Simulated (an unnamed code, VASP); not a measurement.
**Cross-check of Al2O3 (Corundum) between VASP and the unnamed code**

Wanted: the spread between two codes on one cell, functional and k mesh. Of the first pair: The structure shown is the start of the unnamed-code relaxation below; VASP solves that cell, so the two are compared at the walk's first step.

Method: plane waves, with VASP 6.6.1 beside it; r2SCAN, in the unnamed code.

## 1. Set-up

It takes space group R-3c (No. 167, trigonal). The conventional cell has a = 4.734 Å, b = 4.734 Å, c = 12.927 Å, α = 90.00°, β = 90.00°, γ = 120.00°. Nearest to Al lie 6 O at 1.85 to 1.96 Å. Nearest to O lie 4 Al at 1.85 to 1.96 Å. Farther neighbours and most contacts between anions are not listed.

As a file:

```cif
data_structure
_symmetry_space_group_name_H-M 'R-3c:H'
_symmetry_Int_Tables_number 167
_cell_length_a 4.7339
_cell_length_b 4.7339
_cell_length_c 12.9268
_cell_angle_alpha 90.000
_cell_angle_beta 90.000
_cell_angle_gamma 120.000
_cell_volume 250.87
loop_
_atom_site_label
_atom_site_type_symbol
_atom_site_symmetry_multiplicity
_atom_site_Wyckoff_symbol
_atom_site_fract_x
_atom_site_fract_y
_atom_site_fract_z
_atom_site_occupancy
Al1 Al 12 c 0.66667 0.33333 0.18518 1
O1 O 18 e 0.63966 0.66667 0.41667 1
```

## 2. The unnamed code: relaxation, r2SCAN

The unnamed code runs on its PAW soft_1 files.

The two programs are compared at the cell with which this relaxation starts, whose forces are those of its first step.

input.yaml reads:

```yaml
crystal:
  lattice:
    - [2.3669324359, 1.366549079, 4.3089468113]
    - [-2.3669324359, 1.366549079, 4.3089468113]
    - [0.0, -2.733098158, 4.3089468113]
  atoms:
    - { symbol: Al, position: [0.3518441961, 0.3518441961, 0.3518441961] }
    - { symbol: Al, position: [0.1481558039, 0.1481558039, 0.1481558039] }
    - { symbol: Al, position: [0.6481558039, 0.6481558039, 0.6481558039] }
    - { symbol: Al, position: [0.8518441961, 0.8518441961, 0.8518441961] }
    - { symbol: O, position: [0.5563253608, 0.9436746392, 0.25] }
    - { symbol: O, position: [0.25, 0.5563253608, 0.9436746392] }
    - { symbol: O, position: [0.9436746392, 0.25, 0.5563253608] }
    - { symbol: O, position: [0.4436746392, 0.0563253608, 0.75] }
    - { symbol: O, position: [0.75, 0.4436746392, 0.0563253608] }
    - { symbol: O, position: [0.0563253608, 0.75, 0.4436746392] }
kpoints:
  mp_grid: { grid: [6, 6, 6] }
hamiltonian:
  xc: r2scan
  pseudopotentials: { kind: paw, paw: { folder: soft_1 } }
scf:
  occupations: { method: fixed }
output:
  forces: true
  stress: true
  eigenvalues: true
relax:
  adjacent_minimum: "off"
  f_tol: 0.001
  max_steps: 60
  cell: { stress_tol: 0.01, fix: [volume] }
```

Launch:

```
$ dft run input.yaml --threads 4 --pin off --max-ram 8192MiB --backend cpu --events-out ev --progress --plain --runs-dir out
```

Numbers of over 12 decimals in the logs are rounded to 6 here.

Log:

```text
Engine: dft, x86_64-unknown-linux-gnu
Pseudopotentials: kind: paw
Pseudopotential: Al, paw, valence charge 3, recommended cutoff 500 eV (meta_gga), soft_1/Al.paw
Pseudopotential: O, paw, valence charge 6, recommended cutoff 500 eV (meta_gga), soft_1/O.paw
Functional definition: r2SCAN
  parameter k0 = 0.174
  parameter k1 = 0.065
  parameter a1 = 4.9479
  exchange = r2scan_x(k0 = k0, k1 = k1, a1 = a1)
  correlation = r2scan_c
Crystal: 10 atoms, lattice volume = 83.624 Å³
Basis set: ecut = 500 eV, 2139 PW (Γ), exchange–correlation on 160×160×160 points (64 copies of the dense FFT grid, shifted against one another)
Bands: 34, of which v1, the nominal top of the filled ones, is band 24 counted from 1 (23 counted from 0)
Symmetry: 12 space group operations
Space group: R-3c (ITA 167), of the structure as read, at distance tolerance 4.4e-5 Å
k-points: 32 of 216
Non-local potential: Al, projectors of the file, l = 0: 2, l = 1: 2, l = 2: 1
Non-local potential: O, projectors of the file, l = 0: 2, l = 1: 2, l = 2: 1
PAW form: soft (Blöchl's): semilocal exchange-correlation on the pseudo side does not see the compensation charge
PAW frozen core: Al, regenerated for the run's functional (the file was generated under x = pbe(κ = 0.804, μ = 0.219515), c = pbe(β = 0.066725))
PAW frozen core: O, regenerated for the run's functional (the file was generated under x = pbe(κ = 0.804, μ = 0.219515), c = pbe(β = 0.066725))
PAW one-centre angular grid: Al, 302 points (default); XC on 160 Gauss nodes
PAW one-centre angular grid: O, 302 points (default); XC on 160 Gauss nodes
Initial density: superposition of atomic densities (chi_scale 0.1, normalization cell, long waves kept (reshape's long-wave potential 0.00 eV rms))
Initial wavefunctions: pseudopotential atomic-orbital guess
Functional: x = r2scan, c = r2scan; τ floored in thin density (d = 2e-4 eV/Å³)
SCF iter   1: F=—  HF=-5592.537845 eV  |F-HF|=—  |Δ(HF+E_count)|=         —  Δρ=1.33e-1  dr2=1.39e1  dr2_τ=1.67e0  ethr=3.10e-3  ⟨swp⟩=5.1  Hψ=4213  notcnv=0  defer=215
preconditioner: auto → Resta (q_TF=auto, 2.487 Å⁻¹)  ε∞=3.0  [insulator: Δε(μ)=7.985 eV  Ē_g=20.016 eV  n_scr=20 (ndim 8)  ℏωp=28.1 eV  f_vac=0.000  ε∞_Penn≈3.0]
SCF iter   2: F=—  HF=-5590.376104 eV  |F-HF|=—  |Δ(HF+E_count)|=    2.16e0  Δρ=4.58e-2  dr2=1.06e0  dr2_τ=2.60e-1  ethr=3.10e-3  ⟨swp⟩=3.0  Hψ=2391  notcnv=0  defer=235
SCF iter   3: F=—  HF=-5590.647728 eV  |F-HF|=—  |Δ(HF+E_count)|=   2.72e-1  Δρ=2.28e-2  dr2=2.46e-1  dr2_τ=2.01e-2  ethr=2.22e-3  ⟨swp⟩=2.1  Hψ=1060  notcnv=0  defer=241
SCF iter   4: F=—  HF=-5590.648677 eV  |F-HF|=—  |Δ(HF+E_count)|=   9.49e-4  Δρ=3.26e-3  dr2=6.43e-3  dr2_τ=6.60e-4  ethr=5.12e-4  ⟨swp⟩=3.1  Hψ=1781  notcnv=0  defer=247
[...]
relax step   5: F+E_penalty+E_count = -5590.64722323 eV  Δ(F+E_penalty+E_count) = -4.359e-6 eV  max|allowed force component| = 1.848e-4 eV/Å  Δτ_max = 0.0000 Å  P = +3.990 GPa  Ω = 83.624 Å³  fix = [volume]  reactions: volume +3.990 GPa  stress off target by 3.14e-3 GPa on what of the cell is left free  SCF on the basis re-selected at this cell (its energy is not comparable with the rows above)  (4 SCF iters)
basis re-selected at this cell: Δ(F+E_penalty+E_count) = -4.359e-6 eV, ΔP = -0.000 GPa vs the last step (what re-selecting the basis moved, of the pressure what is left beyond the Pulay correction that the steps carried, after the strain that the cell walked since its last selection, with what the two solves' SCF thresholds leave and, on support functions, any second-order correction that the steps lacked; it is no m [...]
SCF converged after 4 iterations
Free energy (F): -5590.647223 eV
Harris-Foulkes:  -5590.647223 eV  (|F-HF|=1.82e-12)
Internal energy: -5590.647223 eV  (E = F + TS)
E sigma→0 (E₀):  -5590.647223 eV
Fermi energy:    7.511992 eV
--- Per-component energies (eV) ---
  E_band       = 39.834371
  E_kinetic    = 1155.086649
  E_local      = -1955.301381  (includes V_loc(G=0)·N_el)
  E_nonlocal   = 345.807370
  E_hartree    = 749.305421
  E_xc         = -582.040679
  E_vxc        = -761.554694  (∫ρ·V_xc dr)
  E_paw        = -2892.567998  (= ΣΔE_a)
  E_vpaw       = -288.729461  (= ΣTr[D̂ρ^β])
  E_aug_tail   = 0.001628  (compensation charges beyond the density's cutoff)
  E_vtau       = 45.913377  (kinetic-family band-sum trace: ∫τ·v_τ [+ j·A + Jᵃ·Aᵃ] dr)
  E_ewald      = -2410.506156
  E_core_change = -0.432079  (= ΣΔE_core)
  E_smearing   = -0.000000  (= −TS)
  E_closure    = -0.000000  (closes the sum)
  Σ components = -5590.647223   (vs F -5590.647223, Δ=0.00e0)
--- Forces (eV/Å), atoms counted from 1 ---
  atom   1  Al    -0.00000000    -0.00000000     0.00018481
  atom   2  Al    -0.00000000    -0.00000000    -0.00018481
  atom   3  Al     0.00000000     0.00000000    -0.00018481
  atom   4  Al     0.00000000     0.00000000     0.00018481
  atom   5  O      0.00017348     0.00000000    -0.00000000
  atom   6  O     -0.00008674     0.00015024     0.00000000
  atom   7  O     -0.00008674    -0.00015024    -0.00000000
  atom   8  O     -0.00017348    -0.00000000     0.00000000
  atom   9  O      0.00008674    -0.00015024    -0.00000000
  atom  10  O      0.00008674     0.00015024     0.00000000
  max |Σ_I F_I| component: 2.93e-18 eV/Å
--- Stress (GPa, compression-positive) ---
        3.991549      -0.000000       0.000000
       -0.000000       3.991549      -0.000000
       -0.000000      -0.000000       3.986842
  P = ⅓ Tr σ = 3.9900 GPa (39.900 kbar)
--- Band table (eV; the first three rows and the last of 32) ---
  k-point 0: bands = [... 20 lower, 6.9708, 7.4559, 7.4559, 7.5120, 14.8513, 17.7750, 19.6862, 20.2810, ... 6 higher]
  k-point 1: bands = [... 20 lower, 6.7784, 7.1439, 7.4119, 7.4516, 15.4773, 18.2985, 19.1596, 19.8507, ... 6 higher]
  k-point 2: bands = [... 20 lower, 6.6135, 6.9251, 7.2552, 7.3050, 16.8158, 18.5671, 18.8230, 19.2812, ... 6 higher]
  k-point 31: bands = [... 20 lower, 7.1003, 7.1003, 7.1003, 7.1003, 17.3130, 17.3130, 19.8487, 19.8487, ... 6 higher]
--- Relaxed structure (4 steps of the walk, 4 accepted, 1 SCFs on fresh bases) ---
  F+E_penalty+E_count = -5590.64722323 eV   max|allowed force component| = 1.848e-4 eV/Å   (the final SCF, on the basis selected at the relaxed cell)
  cell:  # Å, volume = 83.6245 Å³
    - [2.367304, 1.366763, 4.307595]
    - [-2.367304, 1.366763, 4.307595]
    - [0, -2.733527, 4.307595]
  atoms:
    - { symbol: Al, position: [0.351810, 0.351810, 0.351810] }
    - { symbol: Al, position: [0.148190, 0.148190, 0.148190] }
    - { symbol: Al, position: [0.648190, 0.648190, 0.648190] }
    - { symbol: Al, position: [0.851810, 0.851810, 0.851810] }
    - { symbol: O, position: [0.556483, 0.943517, 0.25] }
    - { symbol: O, position: [0.25, 0.556483, 0.943517] }
    - { symbol: O, position: [0.943517, 0.250000, 0.556483] }
    - { symbol: O, position: [0.443517, 0.056483, 0.750000] }
    - { symbol: O, position: [0.750000, 0.443517, 0.056483] }
    - { symbol: O, position: [0.056483, 0.75, 0.443517] }
```

Wall time 29 s (4 threads of Intel Xeon at 2.50GHz (Skylake/Cascade Lake), shared host); peak memory 0.74 GiB.

In the SCF lines HF is the Harris–Foulkes energy and dr2 the Hartree energy of the density residual, in eV; the loop may stop once dr2 is under the threshold and the program's other checks hold. Hψ counts applications of the Hamiltonian.

## 3. VASP: single point, r2SCAN, start cell, pair 1

The same cell, functional and mesh now go to VASP, with its own data sets.

Lines of VASP's logs that name or quote its potential files are left out.

INCAR reads:

```
SYSTEM = Al2O3
PREC = Accurate
ENCUT = 580
EDIFF = 1E-06
NELM = 120
ISMEAR = 0
SIGMA = 0.01
LREAL = .FALSE.
ALGO = Normal
METAGGA = R2SCAN
LASPH = .TRUE.
NBANDS = 34
LORBIT = 11
LWAVE = .FALSE.
LCHARG = .FALSE.
ISIF = 2
GGA_COMPAT = .FALSE.
EFERMI = MIDGAP
LMIXTAU = .TRUE.
KPAR = 2
```

POSCAR reads:

```
Al2O3
1.0
    2.3669320000      1.3665490000      4.3089470000
   -2.3669320000      1.3665490000      4.3089470000
    0.0000000000     -2.7330980000      4.3089470000
Al O
4 6
Direct
    0.3518441977      0.3518441977      0.3518441977
    0.1481558023      0.1481558023      0.1481558023
    0.6481558023      0.6481558023      0.6481558023
    0.8518441977      0.8518441977      0.8518441977
    0.5563253164      0.9436746836      0.2500000000
    0.2500000000      0.5563253164      0.9436746836
    0.9436746836      0.2500000000      0.5563253164
    0.4436746836      0.0563253164      0.7500000000
    0.7500000000      0.4436746836      0.0563253164
    0.0563253164      0.7500000000      0.4436746836
```

KPOINTS reads:

```
Automatic mesh
0
Gamma
6 6 6
0 0 0
```

Potentials, in the order of the species: Al and O (PBE family, release 64).

Launch:

```
$ mpirun -np 2 vasp_std
```

Log:

```text
[banner, memory and clock lines left out]
running    2 mpi-ranks, on    1 nodes
 distrk:  each k-point on    1 cores,    2 groups
 distr:  one band on    1 cores,    1 groups

 POSCAR found type information on POSCAR AlO
 POSCAR found :  2 types and      10 ions
|                                                                             |
|               ----> ADVICE to this user running VASP <----                  |
|                                                                             |
|     You enforced a specific xc type in the INCAR file but a different       |
|     [... a line on the potential file left out ...]
|     I HOPE YOU KNOW WHAT YOU ARE DOING!                                     |
|                                                                             |

 LDA part: xc-table for (None), standard interpolation
 POSCAR, INCAR and KPOINTS ok, starting setup
 FFT: planning ... GRIDC
 FFT: planning ... GRID_SOFT
 FFT: planning ... GRID
 WAVECAR not read
 entering main loop
       N       E                     dE             d eps       ncg     rms          rms(c)
DAV:   1     0.223672830888E+03    0.22367E+03   -0.28103E+04  2176   0.152E+03
DAV:   2    -0.103624283319E+03   -0.32730E+03   -0.31565E+03  2778   0.316E+02
DAV:   3    -0.117626729813E+03   -0.14002E+02   -0.13955E+02  2804   0.667E+01
DAV:   4    -0.117738660213E+03   -0.11193E+00   -0.11187E+00  2736   0.682E+00
DAV:   5    -0.117740053115E+03   -0.13929E-02   -0.13927E-02  2756   0.767E-01    0.178E+01
DAV:   6    -0.979906384620E+02    0.19749E+02   -0.18597E+01  2646   0.218E+01    0.744E+00
DAV:   7    -0.952894111493E+02    0.27012E+01   -0.23773E+00  2458   0.113E+01    0.388E+00
DAV:   8    -0.103283032427E+03   -0.79936E+01   -0.19233E+00  2274   0.894E+00    0.179E+00
DAV:   9    -0.954300560976E+02    0.78530E+01   -0.14873E+00  2226   0.763E+00    0.629E-01
DAV:  10    -0.960022971942E+02   -0.57224E+00   -0.11692E-01  2318   0.267E+00    0.508E-01
DAV:  11    -0.960105701017E+02   -0.82729E-02   -0.85159E-04  2792   0.186E-01    0.513E-01
DAV:  12    -0.960381439201E+02   -0.27574E-01   -0.36840E-04  2482   0.150E-01    0.531E-01
DAV:  13    -0.962581548095E+02   -0.22001E+00   -0.64908E-02  2216   0.200E+00    0.321E-01
DAV:  14    -0.962720206277E+02   -0.13866E-01   -0.52515E-03  2644   0.617E-01    0.300E-01
DAV:  15    -0.962718550921E+02    0.16554E-03   -0.63264E-05  2578   0.607E-02    0.289E-01
DAV:  16    -0.962720794937E+02   -0.22440E-03   -0.10307E-04  2614   0.762E-02    0.269E-01
DAV:  17    -0.962721655267E+02   -0.86033E-04   -0.76804E-05  2284   0.820E-02    0.186E-01
DAV:  18    -0.962721990886E+02   -0.33562E-04   -0.10922E-05  2538   0.247E-02    0.144E-01
DAV:  19    -0.962722055742E+02   -0.64856E-05   -0.45970E-06  2286   0.200E-02    0.103E-01
DAV:  20    -0.962722219073E+02   -0.16333E-04   -0.71204E-06  2258   0.224E-02    0.481E-02
DAV:  21    -0.962722284664E+02   -0.65591E-05   -0.13763E-06  1564   0.113E-02    0.342E-02
DAV:  22    -0.962722286329E+02   -0.16654E-06   -0.44488E-06  2480   0.129E-02
   1 F= -.96272229E+02 E0= -.96272229E+02  d E =0.000000E+00
```

OUTCAR, selected parts (step 3):

```text
ion  position               nearest neighbor table
   1  0.352  0.352  0.352-  10 1.85   8 1.85   9 1.85   5 1.96   7 1.96   6 1.96   2 2.63   3 2.77
                             3 2.77   3 2.77   2 3.21   2 3.21   2 3.21
   2  0.148  0.148  0.148-   9 1.85   8 1.85  10 1.85   5 1.96   6 1.96   7 1.96   1 2.63   4 2.77
                             4 2.77   4 2.77   1 3.21   1 3.21   1 3.21
   3  0.648  0.648  0.648-   7 1.85   5 1.85   6 1.85   8 1.96  10 1.96   9 1.96   4 2.63   1 2.77
                             1 2.77   1 2.77   4 3.21   4 3.21   4 3.21
   4  0.852  0.852  0.852-   6 1.85   5 1.85   7 1.85   8 1.96   9 1.96  10 1.96   3 2.63   2 2.77
                             2 2.77   2 2.77   3 3.21   3 3.21   3 3.21
   5  0.556  0.944  0.250-   3 1.85   4 1.85   1 1.96   2 1.96
   6  0.250  0.556  0.944-   4 1.85   3 1.85   2 1.96   1 1.96
   7  0.944  0.250  0.556-   3 1.85   4 1.85   1 1.96   2 1.96
   8  0.444  0.056  0.750-   1 1.85   2 1.85   3 1.96   4 1.96
   9  0.750  0.444  0.056-   2 1.85   1 1.85   4 1.96   3 1.96
  10  0.056  0.750  0.444-   1 1.85   2 1.85   3 1.96   4 1.96

  LATTYP: Found a trigonal (rhomboedric) cell.
 ALAT       =     5.1026314300
 COS(alpha) =     0.5696585003

 Subroutine GETGRP returns: Found 12 space group operations
 (whereof  6 operations were pure point group operations)

The static configuration has the point symmetry S_6 .
 The point group associated with its full space group is D_3d.

 Found     32 irreducible k-points:

   k-points           NKPTS =     32   k-points in BZ     NKDIM =     32   number of bands    NBANDS=     34

   dimension x,y,z NGX =    40 NGY =   40 NGZ =   40
   dimension x,y,z NGXF=    80 NGYF=   80 NGZF=   80

   ENCUT  =  580.0 eV  42.63 Ry    6.53 a.u.  10.02 10.02 10.02*2*pi/ulx,y,z

   NELECT =      48.0000    total number of electrons

 k-points in reciprocal lattice and weights: Automatic mesh
   0.00000000  0.00000000  0.00000000       0.005
   0.16666667 -0.00000000  0.00000000       0.028
   0.33333333  0.00000000  0.00000000       0.028
   0.50000000  0.00000000  0.00000000       0.014
   0.16666667  0.16666667  0.00000000       0.028
   0.33333333  0.16666667  0.00000000       0.056
   0.50000000  0.16666667  0.00000000       0.056
  -0.33333333  0.16666667 -0.00000000       0.056
  -0.16666667  0.16666667  0.00000000       0.028
[...]
-0.33333333  0.50000000  0.33333333       0.028
   0.50000000  0.50000000  0.50000000       0.005

 average (electrostatic) potential at core
       1 -74.1980       2 -74.1980       3 -74.1980       4 -74.1980       5 -70.6094
       6 -70.6094       7 -70.6094       8 -70.6094       9 -70.6094      10 -70.6094

 E-fermi :   9.5975

 k-point     1 :       0.0000    0.0000    0.0000
  band No.  band energies     occupation
    ...
     20       5.3759      2.00000
     21       5.3759      2.00000
     22       5.8648      2.00000
     23       5.8648      2.00000
     24       5.9147      2.00000
     25      13.2804      0.00000
     26      16.1614      0.00000
     27      18.0856      0.00000
     28      18.6525      0.00000
     29      18.6525      0.00000
    ...

 k-point     2 :       0.1667   -0.0000    0.0000
  band No.  band energies     occupation
    ...
     20       5.0174      2.00000
     21       5.1823      2.00000
     22       5.5495      2.00000
     23       5.8198      2.00000
     24       5.8546      2.00000
     25      13.9053      0.00000
     26      16.6872      0.00000
     27      17.5504      0.00000
     28      18.2479      0.00000
     29      18.3931      0.00000
    ...

 k-point     3 :       0.3333    0.0000    0.0000
  band No.  band energies     occupation
    ...
     20       4.4898      2.00000
     21       5.0158      2.00000
     22       5.3302      2.00000
     23       5.6616      2.00000
     24       5.7082      2.00000
     25      15.2398      0.00000
     26      16.9563      0.00000
     27      17.2146      0.00000
     28      17.6853      0.00000
     29      17.9661      0.00000
    ...

  Total        1.8722816      1.8722820      1.7106297      0.0000000     -0.0000000      0.0000000
  in kB       35.8714020     35.8714110     32.7742838      0.0000000     -0.0000000      0.0000000
  external PRESSURE =      34.8390323 kB  Pullay stress =       0.0000000 kB

  energy-cutoff  :      580.00
  volume of cell :       83.62
      direct lattice vectors                 reciprocal lattice vectors
     2.366932000  1.366549000  4.308947000     0.211243923  0.121961720  0.077358420
    -2.366932000  1.366549000  4.308947000    -0.211243923  0.121961720  0.077358420
     0.000000000 -2.733098000  4.308947000     0.000000000 -0.243923440  0.077358420

 POSITION                                       TOTAL-FORCE (eV/Angst)
 -----------------------------------------------------------------------------------
      0.00000      0.00000      4.54823         0.000000      0.000000     -0.011219
      0.00000      0.00000      1.91519         0.000000      0.000000      0.011219
      0.00000      0.00000      8.37861         0.000000     -0.000000      0.011219
      0.00000      0.00000     11.01165         0.000000      0.000000     -0.011219
     -0.91683      1.36655      7.54066         0.010938     -0.000000     -0.000000
     -0.72505     -1.47727      7.54066        -0.005469      0.009472     -0.000000
      1.64188      0.11072      7.54066        -0.005469     -0.009472     -0.000000
      0.91683     -1.36655      5.38618        -0.010938      0.000000     -0.000000
      0.72505      1.47727      5.38618         0.005469     -0.009472     -0.000000
     -1.64188     -0.11072      5.38618         0.005469      0.009472     -0.000000
 -----------------------------------------------------------------------------------
    total drift:                                0.000000      0.000000      0.000000

  FREE ENERGIE OF THE ION-ELECTRON SYSTEM (eV)
  ---------------------------------------------------
  free  energy   TOTEN  =       -96.2722286329 eV

  energy  without entropy=      -96.2722286329  energy(sigma->0) =      -96.27222863

 total charge
# of ion       s       p       d       tot
------------------------------------------
    1        0.307   0.412   0.000   0.718
    2        0.307   0.412   0.000   0.718
    3        0.307   0.412   0.000   0.718
    4        0.307   0.412   0.000   0.718
    5        1.550   3.689   0.000   5.239
    6        1.550   3.689   0.000   5.239
    7        1.550   3.689   0.000   5.239
    8        1.550   3.689   0.000   5.239
    9        1.550   3.689   0.000   5.239
   10        1.550   3.689   0.000   5.239
--------------------------------------------------
tot         10.528  23.780   0.000  34.308

[... 3 further parts left out ...]
```

The run ends at a pressure of 3.48 GPa, with forces up to 0.011 eV/Å.

## 4. Comparison

Known differences besides the potentials themselves: VASP keeps PBE cores, the unnamed code makes them for the functional; fixed occupations in the unnamed code, narrow Gaussian smearing in VASP; the cutoff is 500 eV in the unnamed code and 580 eV in VASP. Total energies have different zeros and are not compared.

The largest component of a force difference here is 8 meV/Å. VASP's last cycles still show a density residual of 3e-03, so its state may not be settled.

## 5. The unnamed code: relaxation, r2SCAN

This run makes the geometry at which the two programs are then compared.

The structure compared here is the end of the unnamed-code relaxation.

This is the run of step 2 again, met here at its other cell.

(Continued in part 2 of 2.)

[Lines on the potential files, build, host, timing and source positions are cut from VASP's logs without a mark.]

[Logs are printed without paths, hosts, clocks, repeated set-up lines and the standing remarks that a program may print on its own settings, such as how far it seeks lower states.]

[Hosts, paths, dates, database ids (printed as entryN), source tags and the programs' standing remarks are cut or masked in the printed files.]

[VASP runs that did not converge can be left out without a line of their own.]
